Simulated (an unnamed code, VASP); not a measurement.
## SbPt: VASP beside the unnamed code

Aim: how closely do two programs agree when they are given the same cell, functional and k mesh? The cell comes out of the VASP series on this material, whose earlier steps may have relaxed, scaled or displaced it; both programs get it as it stands.

Calculated with the unnamed code; plane waves, with VASP 6.6.1 beside it; relaxation of cell and atoms at LDA.

### Step 1. The starting structure

It takes space group P6_3/mmc (No. 194, hexagonal). Conventional cell: a = 4.140 Å, b = 4.140 Å, c = 5.454 Å, α = 90.00°, β = 90.00°, γ = 120.00°. Pt has 2 Pt at 2.73 Å and 6 Sb at 2.75 Å nearest. Nearest to Sb lie 6 Pt at 2.75 Å. Farther neighbours are not listed.

### Step 2. VASP: relaxation of cell and atoms, LDA

The relaxed volume is the usual yardstick between codes: its relative difference is about their pressure difference at one cell divided by the bulk modulus.

Lines of VASP's logs that name or quote its potential files are left out.

INCAR

```
SYSTEM = SbPt
PREC = Accurate
ENCUT = 450
EDIFF = 1E-06
NELM = 100
ISMEAR = 0
SIGMA = 0.05
LREAL = .FALSE.
ALGO = Normal
GGA = CA
NBANDS = 21
LASPH = .TRUE.
LORBIT = 11
LWAVE = .FALSE.
LCHARG = .FALSE.
KPAR = 8
IBRION = 2
NSW = 50
ISIF = 3
EDIFFG = -0.006
```

POSCAR

```
SbPt
1.0
    4.1399838568      0.0000000000      0.0000000000
   -2.0699919283      3.5853311912      0.0000000000
    0.0000000000      0.0000000000      5.4538004018
Pt Sb
2 2
Direct
    0.0000000000      0.0000000000      0.5000000000
    0.0000000000      0.0000000000      0.0000000000
    0.6666666667      0.3333333333      0.7500000000
    0.3333333333      0.6666666667      0.2500000000
```

KPOINTS

```
Automatic mesh
0
Gamma
9 9 6
0 0 0
```

Potentials, in the order of the species: Pt and Sb (LDA family, release 64).

Command:

```sh
$ mpirun -np 8 vasp_std
```

Numbers of over 12 decimals in the logs are rounded to 6 here.

The program printed:

```text
[banner, memory and clock lines left out]
running    8 mpi-ranks, on    1 nodes
 distrk:  each k-point on    1 cores,    8 groups
 distr:  one band on    1 cores,    1 groups

 POSCAR found type information on POSCAR PtSb
 POSCAR found :  2 types and       4 ions
|                                                                             |
|           W    W    AA    RRRRR   N    N  II  N    N   GGGG   !!!           |
|           W    W   A  A   R    R  NN   N  II  NN   N  G    G  !!!           |
|           W    W  A    A  R    R  N N  N  II  N N  N  G       !!!           |
|           W WW W  AAAAAA  RRRRR   N  N N  II  N  N N  G  GGG   !            |
|           WW  WW  A    A  R   R   N   NN  II  N   NN  G    G                |
|           W    W  A    A  R    R  N    N  II  N    N   GGGG   !!!           |
|                                                                             |
|     For optimal performance we recommend to set                             |
|       NCORE = 2 up to number-of-cores-per-socket                            |
|     NCORE specifies how many cores store one orbital (NPAR=cpu/NCORE).      |
|     This setting can greatly improve the performance of VASP for DFT.       |
|     The default, NCORE=1 might be grossly inefficient on modern             |
|     multi-core architectures or massively parallel machines. Do your        |
|     Unfortunately you need to use the default for GW and RPA                |
|     calculations (for HF NCORE is supported but not extensively tested      |
|     yet).                                                                   |
|                                                                             |

 LDA part: xc-table for (Slater(with rela. corr.)+CA(PZ))
 , standard interpolation
 POSCAR, INCAR and KPOINTS ok, starting setup
 FFT: planning ... GRIDC
 FFT: planning ... GRID_SOFT
 FFT: planning ... GRID
 WAVECAR not read
 entering main loop
       N       E                     dE             d eps       ncg     rms          rms(c)
DAV:   1     0.160538752659E+03    0.16054E+03   -0.11342E+04  2032   0.110E+03
DAV:   2    -0.193833490302E+02   -0.17992E+03   -0.17010E+03  2448   0.228E+02
DAV:   3    -0.268879095674E+02   -0.75046E+01   -0.72851E+01  2437   0.509E+01
DAV:   4    -0.269911487894E+02   -0.10324E+00   -0.10307E+00  2216   0.645E+00
DAV:   5    -0.269927033683E+02   -0.15546E-02   -0.15544E-02  2413   0.839E-01    0.138E+01
DAV:   6    -0.264911892433E+02    0.50151E+00   -0.19020E+00  2201   0.108E+01    0.709E+00
DAV:   7    -0.263786254682E+02    0.11256E+00   -0.24939E-01  2109   0.396E+00    0.362E+00
DAV:   8    -0.263446425027E+02    0.33983E-01   -0.85387E-02  2221   0.223E+00    0.347E-01
DAV:   9    -0.263441576550E+02    0.48485E-03   -0.27125E-03  2189   0.328E-01    0.214E-01
DAV:  10    -0.263439568889E+02    0.20077E-03   -0.88727E-04  2191   0.191E-01    0.432E-02
DAV:  11    -0.263439532543E+02    0.36346E-05   -0.21604E-05  2337   0.343E-02    0.190E-02
DAV:  12    -0.263439536029E+02   -0.34865E-06   -0.11697E-06  1475   0.820E-03
   1 F= -.26343954E+02 E0= -.26342938E+02  d E =-.263440E+02
 curvature:   0.00 expect dE= 0.000E+00 dE for cont linesearch  0.000E+00
 trial: gam= 0.00000 g(F)=  0.610E-47 g(S)=  0.314E-04 ort = 0.000E+00 (trialstep = 0.100E+01)
 search vector abs. value=  0.314E-04
 bond charge predicted
       N       E                     dE             d eps       ncg     rms          rms(c)
DAV:   1    -0.263442414042E+02   -0.28815E-03   -0.50758E-03  2126   0.577E-01    0.112E-01
DAV:   2    -0.263439659068E+02    0.27550E-03   -0.13663E-03  2121   0.311E-01    0.483E-02
DAV:   3    -0.263439396638E+02    0.26243E-04   -0.70904E-05  2091   0.694E-02    0.225E-02
DAV:   4    -0.263439342224E+02    0.54413E-05   -0.20287E-05  2180   0.206E-02    0.553E-03
DAV:   5    -0.263439340584E+02    0.16405E-06   -0.14857E-06  1226   0.966E-03
   2 F= -.26343934E+02 E0= -.26342934E+02  d E =0.195446E-04
 trial-energy change:    0.000020  1 .order    0.000017   -0.000031    0.000065
 step:   0.3260(harm=  0.3260)  dis= 0.00000  next Energy=   -26.343959 (dE=-0.512E-05)
 bond charge predicted
       N       E                     dE             d eps       ncg     rms          rms(c)
DAV:   1    -0.263440949164E+02   -0.16069E-03   -0.22950E-03  2126   0.388E-01    0.761E-02
DAV:   2    -0.263439714366E+02    0.12348E-03   -0.61106E-04  2121   0.208E-01    0.318E-02
DAV:   3    -0.263439593150E+02    0.12122E-04   -0.31594E-05  2081   0.465E-02    0.151E-02
DAV:   4    -0.263439567840E+02    0.25310E-05   -0.96424E-06  2119   0.142E-02    0.351E-03
DAV:   5    -0.263439567059E+02    0.78088E-07   -0.66551E-07  1038   0.649E-03
   3 F= -.26343957E+02 E0= -.26342946E+02  d E =-.310300E-05
 curvature:  -0.16 expect dE=-0.913E-07 dE for cont linesearch -0.694E-07
 trial: gam= 0.00000 g(F)=  0.148E-47 g(S)=  0.560E-06 ort =-0.366E-05 (trialstep = 0.865E+00)
 search vector abs. value=  0.560E-06
 reached required accuracy - stopping structural energy minimisation
```

Hardware: 8 MPI ranks of Intel Xeon Platinum 8259CL at 2.50GHz (Skylake/Cascade Lake), shared host.

From OUTCAR (step 2):

```text
ion  position               nearest neighbor table
   1  0.000  0.000  0.500-   2 2.73   2 2.73   4 2.75   3 2.75   4 2.75   3 2.75   3 2.75   4 2.75

  LATTYP: Found a hexagonal cell.
 ALAT       =     4.1399838568
 C/A-ratio  =     1.3173482290

 Subroutine GETGRP returns: Found 24 space group operations
 (whereof 12 operations were pure point group operations)

The static configuration has the point symmetry D_3d.
 The point group associated with its full space group is D_6h.

 Found     48 irreducible k-points:

   k-points           NKPTS =     48   k-points in BZ     NKDIM =     48   number of bands    NBANDS=     21

   dimension x,y,z NGX =    30 NGY =   30 NGZ =   40
   dimension x,y,z NGXF=    60 NGYF=   60 NGZF=   80

   ENCUT  =  450.0 eV  33.07 Ry    5.75 a.u.   7.16  7.16  9.43*2*pi/ulx,y,z

   NELECT =      30.0000    total number of electrons

 k-points in reciprocal lattice and weights: Automatic mesh
   0.00000000  0.00000000  0.00000000       0.002
   0.11111111  0.00000000  0.00000000       0.012
   0.22222222 -0.00000000  0.00000000       0.012
   0.33333333  0.00000000  0.00000000       0.012
   0.44444444 -0.00000000  0.00000000       0.012
   0.11111111  0.11111111  0.00000000       0.012
   0.22222222  0.11111111  0.00000000       0.025
   0.33333333  0.11111111  0.00000000       0.025
   0.44444444  0.11111111  0.00000000       0.012
[...]
0.33333333  0.22222222  0.50000000       0.025
   0.33333333  0.33333333  0.50000000       0.004

 average (electrostatic) potential at core
       1 -64.4115       2 -64.4115       3 -84.0270       4 -84.0270

 E-fermi :  10.0685

 k-point     1 :       0.0000    0.0000    0.0000
  band No.  band energies     occupation
    ...
     10       6.4660      2.00000
     11       7.9252      2.00000
     12       7.9252      2.00000
     13       9.9584      1.99816
     14       9.9584      1.99816
     15      10.8752      0.00000
     16      12.3933      0.00000
     17      12.4347      0.00000
     18      13.6564      0.00000
     19      13.6564      0.00000
    ...

 k-point     2 :       0.1111    0.0000    0.0000
  band No.  band energies     occupation
    ...
     10       6.5182      2.00000
     11       7.9007      2.00000
     12       7.9264      2.00000
     13       9.0169      2.00000
     14       9.7205      2.00000
     15      10.7664      0.00000
     16      12.0114      0.00000
     17      12.5479      0.00000
     18      13.4965      0.00000
     19      13.8775      0.00000
    ...

 k-point     3 :       0.2222   -0.0000    0.0000
  band No.  band energies     occupation
    ...
     10       6.6556      2.00000
     11       7.6546      2.00000
     12       7.8479      2.00000
     13       7.9305      2.00000
     14       9.0423      2.00000
     15      10.3282      0.00000
     16      11.1716      0.00000
     17      12.6159      0.00000
     18      13.6098      0.00000
     19      13.8901      0.00000
    ...

  Total       -0.0047586     -0.0047586     -0.0010734     -0.0000000      0.0000000     -0.0000000
  in kB       -0.0941489     -0.0941489     -0.0212365     -0.0000000      0.0000000     -0.0000000
  external PRESSURE =      -0.0698447 kB  Pullay stress =       0.0000000 kB

  energy-cutoff  :      450.00
  volume of cell :       80.98
      direct lattice vectors                 reciprocal lattice vectors
     4.140444349  0.000000000 -0.000000000     0.241519971  0.139441620  0.000000000
    -2.070222174  3.585729989  0.000000000    -0.000000000  0.278883241  0.000000000
    -0.000000000 -0.000000000  5.454480388     0.000000000 -0.000000000  0.183335520

 POSITION                                       TOTAL-FORCE (eV/Angst)
 -----------------------------------------------------------------------------------
     -2.07022      3.58573      2.72724         0.000000     -0.000000     -0.000000
     -2.07022      3.58573      0.00000         0.000000      0.000000     -0.000000
      2.07022      1.19524      4.09086        -0.000000     -0.000000      0.000000
     -0.00000      2.39049      1.36362        -0.000000      0.000000     -0.000000
 -----------------------------------------------------------------------------------
    total drift:                               -0.000000      0.000000      0.000000

  FREE ENERGIE OF THE ION-ELECTRON SYSTEM (eV)
  ---------------------------------------------------
  free  energy   TOTEN  =       -26.3439567059 eV

  energy  without entropy=      -26.3419343982  energy(sigma->0) =      -26.34294555

 reached required accuracy - stopping structural energy minimisation

 total charge
# of ion       s       p       d       tot
------------------------------------------
    1        0.686   0.579   8.212   9.477
    2        0.686   0.579   8.212   9.477
    3        1.162   1.164   0.084   2.410
    4        1.162   1.164   0.084   2.410
--------------------------------------------------
tot          3.695   3.487  16.590  23.772

[... 3 further parts left out ...]
```

CONTCAR:

```
SbPt
   1.00000000000000
     4.1404443485320108    0.0000000000000128   -0.0000000000000000
    -2.0702221741659832    3.5857299887381320    0.0000000000000000
    -0.0000000000000000   -0.0000000000000000    5.4544803880507180
  Pt              Sb
     2     2
Direct
     0.0000000000000000    1.0000000000000000    0.5000000000000000
     0.0000000000000000    1.0000000000000000    0.0000000000000000
     0.6666666667000030    0.3333333332999970    0.7500000000000000
     0.3333333332999970    0.6666666667000030    0.2500000000000000
```

[end of part 1 of 2]

[Lines on the potential files, build, host, timing and source positions are cut from VASP's logs without a mark.]

[Logs are printed without paths, hosts, clocks, repeated set-up lines and the standing remarks that a program may print on its own settings, such as how far it seeks lower states.]

[Hosts, paths, dates, database ids (printed as entryN), source tags and the programs' standing remarks are cut or masked in the printed files.]
